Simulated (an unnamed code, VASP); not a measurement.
# Cross-check of Si26O17 (amorphous SiO2 against Si(100), +7 O) between VASP and the unnamed code

Wanted: the spread between two codes on one cell, functional and k mesh. The cell is taken from a series of runs on this material, whose earlier steps may have relaxed or scaled it; both programs get it as it stands.

Calculated with the unnamed code; plane waves, with VASP 6.6.1 beside it; single point at PBE.

## Step 1: Starting point

The cell holds 129 atoms: 78 Si and 51 O. Its edges and angles: a = 10.900 Å, b = 10.900 Å, c = 18.720 Å, α = 90.0°, β = 90.0°, γ = 90.0°. It derives from Si (7 planes of diamond Si(100)). A slab of 7 planes of diamond Si(100) (starting lattice constant a = 5.45 A), 10.90 x 10.90 A in plane. 73 atoms (22 Si, 51 O) packed at random between the slab and its periodic image at 2.2 g/cm^3 (a layer of 9.1 A) and pushed apart as soft spheres. Langevin MD at fixed cell with the MACE-MP-0b2 small potential (Batatia et al., arXiv:2401.00096), steps of 1.5 fs: 0.63 ps at 3200 K with the crystal held, 3200 to 800 K in 1.8 ps with the crystal held, 800 to 300 K in 0.9 ps with its inner planes held; soft walls kept the melt out of the crystal while it was held. Then all atoms and the cell's height relaxed. The structure's axis is c.

## Step 2: unnamed code: single point, PBE

The unnamed code runs on its default PAW (the set named soft_2) files.

A single point gives forces, pressure and levels at one fixed geometry, so differences don't come from the geometry; what else differs is listed under the comparison.

input.yaml reads:

```yaml
crystal:
  lattice:
    - [10.9, 0.0, 0.0]
    - [0.0, 10.9, 0.0]
    - [0.0, 0.0, 18.72045]
  atoms:
    - { symbol: Si, position: [0.00551, 0.99224, 0.26405] }
    - { symbol: Si, position: [0.22372, 0.17339, 0.04505] }
    - { symbol: Si, position: [0.01906, 0.23464, 0.10032] }
    - { symbol: Si, position: [0.1185, 0.3557, 0.19458] }
    - { symbol: Si, position: [0.25606, 0.00391, 0.12295] }
    - { symbol: Si, position: [0.38149, 0.12226, 0.19573] }
    - { symbol: Si, position: [0.25026, 0.24021, 0.26902] }
    - { symbol: Si, position: [0.36614, 0.34801, 0.06717] }
    - { symbol: Si, position: [0.12752, 0.11717, 0.34393] }
    - { symbol: Si, position: [0.99357, 0.23213, 0.42286] }
    - { symbol: Si, position: [0.12877, 0.35696, 0.49523] }
    - { symbol: Si, position: [0.26976, 0.99817, 0.40845] }
    - { symbol: Si, position: [0.44181, 0.07921, 0.47197] }
    - { symbol: Si, position: [0.37903, 0.36368, 0.34099] }
    - { symbol: Si, position: [0.99915, 0.4883, 0.26548] }
    - { symbol: Si, position: [0.12865, 0.57632, 0.05567] }
    - { symbol: Si, position: [0.00049, 0.73539, 0.1035] }
    - { symbol: Si, position: [0.11949, 0.86703, 0.18355] }
    - { symbol: Si, position: [0.2567, 0.48295, 0.1376] }
    - { symbol: Si, position: [0.38219, 0.61758, 0.19905] }
    - { symbol: Si, position: [0.24533, 0.74454, 0.26128] }
    - { symbol: Si, position: [0.37865, 0.86293, 0.06425] }
    - { symbol: Si, position: [0.12635, 0.61293, 0.33896] }
    - { symbol: Si, position: [0.00056, 0.74618, 0.41087] }
    - { symbol: Si, position: [0.15704, 0.85288, 0.47126] }
    - { symbol: Si, position: [0.25289, 0.48276, 0.41584] }
    - { symbol: Si, position: [0.36322, 0.64448, 0.4713] }
    - { symbol: Si, position: [0.37643, 0.87196, 0.32805] }
    - { symbol: Si, position: [0.507, 0.9933, 0.25971] }
    - { symbol: Si, position: [0.67795, 0.15628, 0.03518] }
[... 93 atom lines left out ...]
    - { symbol: O, position: [0.05109, 0.45544, 0.01501] }
    - { symbol: O, position: [0.08756, 0.45082, 0.56156] }
    - { symbol: O, position: [0.87913, 0.13217, 0.87704] }
    - { symbol: O, position: [0.8557, 0.34012, 0.94749] }
    - { symbol: O, position: [0.40606, 0.44424, 0.00121] }
    - { symbol: O, position: [0.08202, 0.67488, 0.76655] }
kpoints:
  mp_grid: { grid: [1, 1, 1] }
hamiltonian:
  xc: pbe
scf:
  occupations: { method: fermi_dirac, width: 0.025 }
output:
  forces: true
  stress: true
  populations: true
  dos:
    method: { smearing: { sigma: 0.08 } }
    de: 0.05
    projected:
      site_lists:
        layer_1: [1, 2, 4, 7, 15, 16, 18, 21, 29, 30, 32, 35, 43, 44, 46, 49]
        layer_2: [0, 3, 5, 6, 14, 17, 19, 20, 28, 31, 33, 34, 36, 42, 45, 47, 48]
        layer_3: [8, 9, 11, 13, 22, 23, 25, 27, 37, 39, 41, 50, 51, 53, 55]
        layer_4: [10, 12, 24, 26, 38, 40, 52, 54, 58, 73, 78, 80, 81, 82, 86, 100, 109, 117, 118, 124]
        layer_5: [57, 63, 64, 65, 66, 68, 75, 76, 77, 84, 85, 91, 95, 97, 99, 102, 103, 105, 108, 110, 112, 116, 121]
        layer_6: [56, 59, 60, 69, 70, 88, 90, 92, 94, 104, 106, 113, 114, 115, 125, 128]
        layer_7: [61, 62, 67, 71, 72, 74, 79, 83, 87, 89, 93, 96, 98, 101, 107, 111, 119, 120, 122, 123, 126, 127]
  eigenvalues: true
  write_density: true
  write_potential: true
  volumetric_format: npy
```

The run is started by

```
$ dft run input.yaml --threads 4 --pin off --max-ram 8192MiB --backend cpu --events-out ev --progress --plain --runs-dir out
```

Numbers of over 12 decimals in the logs are rounded to 6 here.

The log of the run:

```text
Engine: dft, x86_64-unknown-linux-gnu
Pseudopotentials: kind: paw
Pseudopotential: Si, paw, valence charge 4, recommended cutoff 420 eV (normal), Si.paw
Pseudopotential: O, paw, valence charge 6, recommended cutoff 420 eV (normal), O.paw
Functional definition: PBE
  parameter kappa = 0.804
  parameter beta = 0.066725
  exchange = pbe_x(kappa = kappa, mu = beta*pi^2/3)
  correlation = pbe_c(beta = beta)
Crystal: 129 atoms, lattice volume = 2224.177 Å³
Basis set: ecut = 420 eV, 43511 PW (Γ), exchange–correlation on 150×150×256 points (8 copies of the dense FFT grid, shifted against one another)
Bands: 438, of which v1, the nominal top of the filled ones, is band 309 counted from 1 (308 counted from 0)
Symmetry: 1 space group operations
Space group: P1 (ITA 1), of the structure as read, at distance tolerance 1.3e-4 Å
k-points: 1
Non-local potential: Si, projectors of the file, l = 0: 2, l = 1: 2, l = 2: 2
Non-local potential: O, projectors of the file, l = 0: 2, l = 1: 2, l = 2: 1
PAW form: soft (Blöchl's): semilocal exchange-correlation on the pseudo side does not see the compensation charge
PAW one-centre angular grid: Si, 110 points (default); XC on 64 Gauss nodes
PAW one-centre angular grid: O, 110 points (default); XC on 64 Gauss nodes
Initial density: superposition of atomic densities (neutral atoms: chi_scale 0, normalization atom), corrected by the library's trained network
Initial wavefunctions: pseudopotential atomic-orbital guess
Functional: x = pbe(κ = 0.804, μ = 0.219515), c = pbe(β = 0.066725)
SCF iter   1: F=—  HF=-78591.314483 eV  |F-HF|=—  |Δ(HF+E_count)|=         —  Δρ=3.72e-3  dr2=6.99e-1  ethr=1.77e-3  ⟨swp⟩=6.0  Hψ=2093  notcnv=0  defer=84
preconditioner: auto → Resta (q_TF=auto, 2.204 Å⁻¹)  ε∞=4.4  [insulator: Δε(μ)=0.958 eV  Ē_g=9.661 eV  σ=0.025 eV  W_gap=1.00  n_scr=416 (ndim 8)  ℏωp=17.9 eV  f_vac=0.099  D(μ)=0.00/eV (n_scr^D=0)  ε∞_Penn≈4.4]
SCF iter   2: F=—  HF=-78591.206290 eV  |F-HF|=—  |Δ(HF+E_count)|=   1.08e-1  Δρ=2.01e-3  dr2=1.49e-1  ethr=1.13e-4  ⟨swp⟩=3.0  Hψ=694  notcnv=0  defer=120
SCF iter   3: F=—  HF=-78591.185892 eV  |F-HF|=—  |Δ(HF+E_count)|=   2.04e-2  Δρ=1.13e-3  dr2=4.03e-2  ethr=2.42e-5  ⟨swp⟩=2.0  Hψ=630  notcnv=0  defer=120
SCF iter   4: F=—  HF=-78591.180518 eV  |F-HF|=—  |Δ(HF+E_count)|=   5.37e-3  Δρ=3.87e-4  dr2=4.69e-3  ethr=6.52e-6  ⟨swp⟩=2.0  Hψ=625  notcnv=0  defer=120
SCF iter   5: F=—  HF=-78591.180979 eV  |F-HF|=—  |Δ(HF+E_count)|=   4.61e-4  Δρ=1.83e-4  dr2=1.07e-3  ethr=7.58e-7  ⟨swp⟩=2.0  Hψ=621  notcnv=0  defer=120
SCF iter   6: F=—  HF=-78591.181121 eV  |F-HF|=—  |Δ(HF+E_count)|=   1.42e-4  Δρ=9.53e-5  dr2=2.63e-4  ethr=1.74e-7  ⟨swp⟩=2.0  Hψ=622  notcnv=0  defer=120
SCF iter   7: F=—  HF=-78591.181105 eV  |F-HF|=—  |Δ(HF+E_count)|=   1.55e-5  Δρ=3.16e-5  dr2=3.54e-5  ethr=4.26e-8  ⟨swp⟩=2.0  Hψ=622  notcnv=0  defer=120
SCF iter   8: F=—  HF=-78591.178882 eV  |F-HF|=—  |Δ(HF+E_count)|=   2.22e-3  Δρ=1.97e-5  dr2=9.45e-6  ethr=5.73e-9  ⟨swp⟩=2.0  Hψ=743  notcnv=0  defer=120
SCF iter   9: F=—  HF=-78591.178881 eV  |F-HF|=—  |Δ(HF+E_count)|=   8.86e-7  Δρ=7.47e-6  dr2=1.52e-6  ethr=1.53e-9  ⟨swp⟩=2.0  Hψ=623  notcnv=0  defer=120
SCF iter  10: F=—  HF=-78591.178881 eV  |F-HF|=—  |Δ(HF+E_count)|=   1.95e-7  Δρ=2.59e-6  dr2=2.94e-7  ethr=2.47e-10  ⟨swp⟩=2.0  Hψ=599  notcnv=0  defer=120
SCF iter  11: F=-78591.178881 eV  HF=-78591.178881 eV  |F-HF|=5.14e-8  |Δ(HF+E_count)|=   6.40e-8  Δρ=1.38e-6  dr2=6.12e-8  ethr=1.62e-11  ⟨swp⟩=21.0  Hψ=4103  notcnv=0
SCF 1 converged in 11 iterations: F = -78591.178881 eV  dr2 = 6.12e-8
  greatest PAW one-centre occupation: 0.868 electrons in one spin orbital (limit 2), on the O atom at site 107 (counted from 0), in its partial waves of l = 0
[...]
atom 105  O     -0.00300229    -0.00769823    -0.00394089
  atom 106  O      0.00123441    -0.00008728     0.00331600
  atom 107  O      0.01802916     0.00487960    -0.00422954
  atom 108  O     -0.00291802    -0.00593725     0.00033918
  atom 109  O      0.01259580     0.02136933    -0.00421117
  atom 110  O     -0.00682138     0.00378541     0.00314873
  atom 111  O      0.01189696    -0.00616801     0.02171210
  atom 112  O      0.01125838     0.01987052    -0.00782448
  atom 113  O     -0.02049014    -0.00258963     0.00059753
  atom 114  O      0.00787158     0.00626453     0.01086338
  atom 115  O     -0.00576399     0.00079862    -0.00721326
  atom 116  O      0.00287915    -0.00895589     0.02407720
  atom 117  O     -0.01449102    -0.00449818    -0.01423070
  atom 118  O     -0.00013747    -0.00586519    -0.00901780
  atom 119  O      0.00801413    -0.00923067     0.00096902
  atom 120  O     -0.00142179     0.00444417    -0.00439994
  atom 121  O      0.00962177    -0.00250424    -0.00562555
  atom 122  O      0.00131546     0.00418254    -0.01239243
  atom 123  O     -0.00113251     0.01224349     0.01462844
  atom 124  O      0.00223195    -0.00261970    -0.00421284
  atom 125  O     -0.00589707     0.00614411     0.00232305
  atom 126  O     -0.00235746     0.01334270     0.00026779
  atom 127  O     -0.00680943    -0.00562264    -0.00533624
  atom 128  O      0.00285141     0.00402936    -0.01042095
  atom 129  O     -0.00031964    -0.02453082     0.01995334
  max |Σ_I F_I| component: 6.24e-4 eV/Å
--- Stress (GPa, compression-positive) ---
        1.579701      -0.137512       0.642369
       -0.137513      -1.640137      -0.681469
        0.642370      -0.681470       0.021951
  P = ⅓ Tr σ = -0.0128 GPa (-0.128 kbar)
--- Band table (eV) ---
  k-point 0: bands = [... 305 lower, 4.2578, 4.5515, 4.6846, 4.8730, 5.7056, 5.9191, 5.9580, 6.0869, ... 125 higher]
--- Löwdin populations: 129 sites ---
  site symbol       q [e]
     0     Si      3.9502
     1     Si      3.5814
     2     Si      3.9888
     3     Si      3.9746
     4     Si      4.0571
     5     Si      3.9847
     6     Si      3.9600
     7     Si      3.4507
     8     Si      3.9635
     9     Si      4.0496
    10     Si      2.9451
    11     Si      4.0901
    12     Si      3.4148
    13     Si      3.9617
    14     Si      3.9515
    15     Si      3.0636
    16     Si      4.0511
    17     Si      3.9497
    18     Si      4.0530
    19     Si      3.9545
    20     Si      3.9562
    21     Si      3.0120
    22     Si      3.9518
    23     Si      4.0735
[...]
121      O      6.7828
   122      O      6.6965
   123      O      6.7488
   124      O      6.7652
   125      O      6.7789
   126      O      6.7531
   127      O      6.7672
   128      O      6.7824
  spilling = 0.013082 (of n_electrons = 618.000000)
```

Elapsed: 23 s, on 4 threads of Intel Xeon Platinum 8559C (Emerald Rapids), shared host; peak memory 2.8 GiB.

In the SCF lines HF is the Harris–Foulkes energy and dr2 the Hartree energy of the density residual, in eV; the loop may stop once dr2 is under the threshold and the program's other checks hold. Hψ counts applications of the Hamiltonian.

## Step 3: VASP: single point, PBE

The same cell, functional, mesh and smearing now go to VASP, with its own data sets and cutoff.

Lines of VASP's logs that name or quote its potential files are left out.

INCAR reads:

```
SYSTEM = Si26O17
PREC = Accurate
ENCUT = 520
EDIFF = 1E-05
NELM = 100
ISMEAR = -1
SIGMA = 0.025
LREAL = Auto
ALGO = Fast
GGA = PE
NBANDS = 399
LORBIT = 11
LWAVE = .FALSE.
LCHARG = .FALSE.
ISIF = 2
```

POSCAR reads:

```
Si26O17
1.0
   10.9000000000      0.0000000000      0.0000000000
    0.0000000000     10.9000000000      0.0000000000
    0.0000000000      0.0000000000     18.7204500000
Si O
78 51
Direct
    0.0055100000      0.9922400000      0.2640500000
    0.2237200000      0.1733900000      0.0450500000
    0.0190600000      0.2346400000      0.1003200000
    0.1185000000      0.3557000000      0.1945800000
    0.2560600000      0.0039100000      0.1229500000
    0.3814900000      0.1222600000      0.1957300000
    0.2502600000      0.2402100000      0.2690200000
    0.3661400000      0.3480100000      0.0671700000
    0.1275200000      0.1171700000      0.3439300000
    0.9935700000      0.2321300000      0.4228600000
    0.1287700000      0.3569600000      0.4952300000
    0.2697600000      0.9981700000      0.4084500000
    0.4418100000      0.0792100000      0.4719700000
    0.3790300000      0.3636800000      0.3409900000
    0.9991500000      0.4883000000      0.2654800000
    0.1286500000      0.5763200000      0.0556700000
    0.0004900000      0.7353900000      0.1035000000
    0.1194900000      0.8670300000      0.1835500000
    0.2567000000      0.4829500000      0.1376000000
    0.3821900000      0.6175800000      0.1990500000
    0.2453300000      0.7445400000      0.2612800000
    0.3786500000      0.8629300000      0.0642500000
    0.1263500000      0.6129300000      0.3389600000
    0.0005600000      0.7461800000      0.4108700000
    0.1570400000      0.8528800000      0.4712600000
    0.2528900000      0.4827600000      0.4158400000
    0.3632200000      0.6444800000      0.4713000000
    0.3764300000      0.8719600000      0.3280500000
    0.5070000000      0.9933000000      0.2597100000
    0.6779500000      0.1562800000      0.0351800000
[... 93 atom lines left out ...]
    0.0510900000      0.4554400000      0.0150100000
    0.0875600000      0.4508200000      0.5615600000
    0.8791300000      0.1321700000      0.8770400000
    0.8557000000      0.3401200000      0.9474900000
    0.4060600000      0.4442400000      0.0012100000
    0.0820200000      0.6748800000      0.7665500000
```

KPOINTS reads:

```
Automatic mesh
0
Gamma
1 1 1
0 0 0
```

Potentials, in the order of the species: Si and O (PBE family, release 64).

The run is started by

```
$ export OMP_NUM_THREADS=5
$ mpirun -np 1 vasp_gam
```

The log of the run:

```text
[banner, memory and clock lines left out]
running    1 mpi-ranks, on    1 nodes
[...]
Offloading initialized ...    1 GPUs detected
[...]
LDA part: xc-table for (Slater+PW92), standard interpolation
 POSCAR, INCAR and KPOINTS ok, starting setup
[...]
entering main loop
       N       E                     dE             d eps       ncg     rms          rms(c)
DAV:   1     0.487966167450E+04    0.48797E+04   -0.32104E+05   806   0.144E+03
DAV:   2    -0.374077315979E+03   -0.52537E+04   -0.50029E+04   973   0.313E+02
DAV:   3    -0.930721872061E+03   -0.55664E+03   -0.55046E+03   948   0.106E+02
DAV:   4    -0.946582897071E+03   -0.15861E+02   -0.15775E+02   932   0.193E+01
[...]
RMM:  15    -0.861711696092E+03   -0.21913E-04   -0.11707E-03  1000   0.504E-02    0.323E-02
RMM:  16    -0.861711639284E+03    0.56808E-04   -0.15625E-04  1011   0.175E-02    0.105E-02
RMM:  17    -0.861711633718E+03    0.55653E-05   -0.81959E-05   909   0.118E-02
   1 F= -.86171163E+03 E0= -.86171163E+03  d E =-.100177E-06
```

Parts of OUTCAR (step 3):

```text
  FREE ENERGIE OF THE ION-ELECTRON SYSTEM (eV)
  ---------------------------------------------------
  free  energy   TOTEN  =      -861.7116337183 eV

  energy  without entropy=     -861.7116336181  energy(sigma->0) =     -861.71163367

[... 1 further part left out ...]
```

The run ends at a pressure of 0.00 GPa, with forces up to 0.13 eV/Å.

## Step 4: Side by side

Known differences besides the PAW data sets themselves: the cutoff is 420 eV in the unnamed code and 520 eV in VASP (PREC = Accurate, projectors in real space); VASP leaves aspherical gradient terms in its spheres out (LASPH is not set), the unnamed code keeps them. Total energies have different zeros and are not compared.

The two programs side by side:

| quantity | unnamed code | VASP | difference |
| --- | --- | --- | --- |
| pressure (GPa) | -0.01 | 0.00 | -0.01 |
| gap on the k mesh (eV) | 0.833 | 0.834 | -0.002 |

Forces on 10 of the 129 atoms, picked by the larger force of the two programs (eV/Å; atoms numbered as in POSCAR):

| atom | unnamed code x, y, z | VASP x, y, z |
| --- | --- | --- |
| Si16 | -0.003, -0.007, -0.011 | 0.011, 0.039, 0.074 |
| Si22 | 0.010, 0.008, -0.001 | 0.020, 0.008, 0.081 |
| Si62 | 0.019, 0.016, 0.015 | 0.050, 0.116, -0.039 |
| Si63 | 0.007, -0.011, -0.008 | 0.016, -0.069, -0.036 |
| Si66 | 0.019, -0.015, 0.008 | 0.036, -0.069, 0.017 |
| Si70 | 0.008, -0.008, 0.034 | 0.073, -0.038, 0.063 |
| Si75 | 0.002, -0.004, -0.012 | -0.062, -0.019, -0.065 |
| Si76 | -0.047, 0.033, -0.005 | -0.063, 0.028, 0.014 |
| O90 | -0.009, -0.024, -0.015 | -0.032, -0.070, -0.031 |
| O93 | -0.011, 0.007, -0.050 | -0.020, 0.012, -0.072 |

The forces differ by 18 meV/Å r.m.s., which is 85.6 % of the r.m.s. force of 0.02 eV/Å (both taken over all components).

## Step 5: Summary of results

```
r.m.s. force difference (single point, PBE) : 18 meV/Å
```

**Reading.** The r.m.s. force difference is 18 meV/Å (single point, PBE), beyond the 12 meV/Å picked in this series as the mark of a large difference. No further run was made for the single point, PBE pair, so its cause stays open. Differences of this kind measure data sets and numerical settings, not the functional's error against experiment.

[Lines on the potential files, build, host, timing and source positions are cut from VASP's logs without a mark.]

[Logs are printed without paths, hosts, clocks, repeated set-up lines and the standing remarks that a program may print on its own settings, such as how far it seeks lower states.]

[Hosts, paths, dates, database ids (printed as entryN), source tags and the programs' standing remarks are cut or masked in the printed files.]
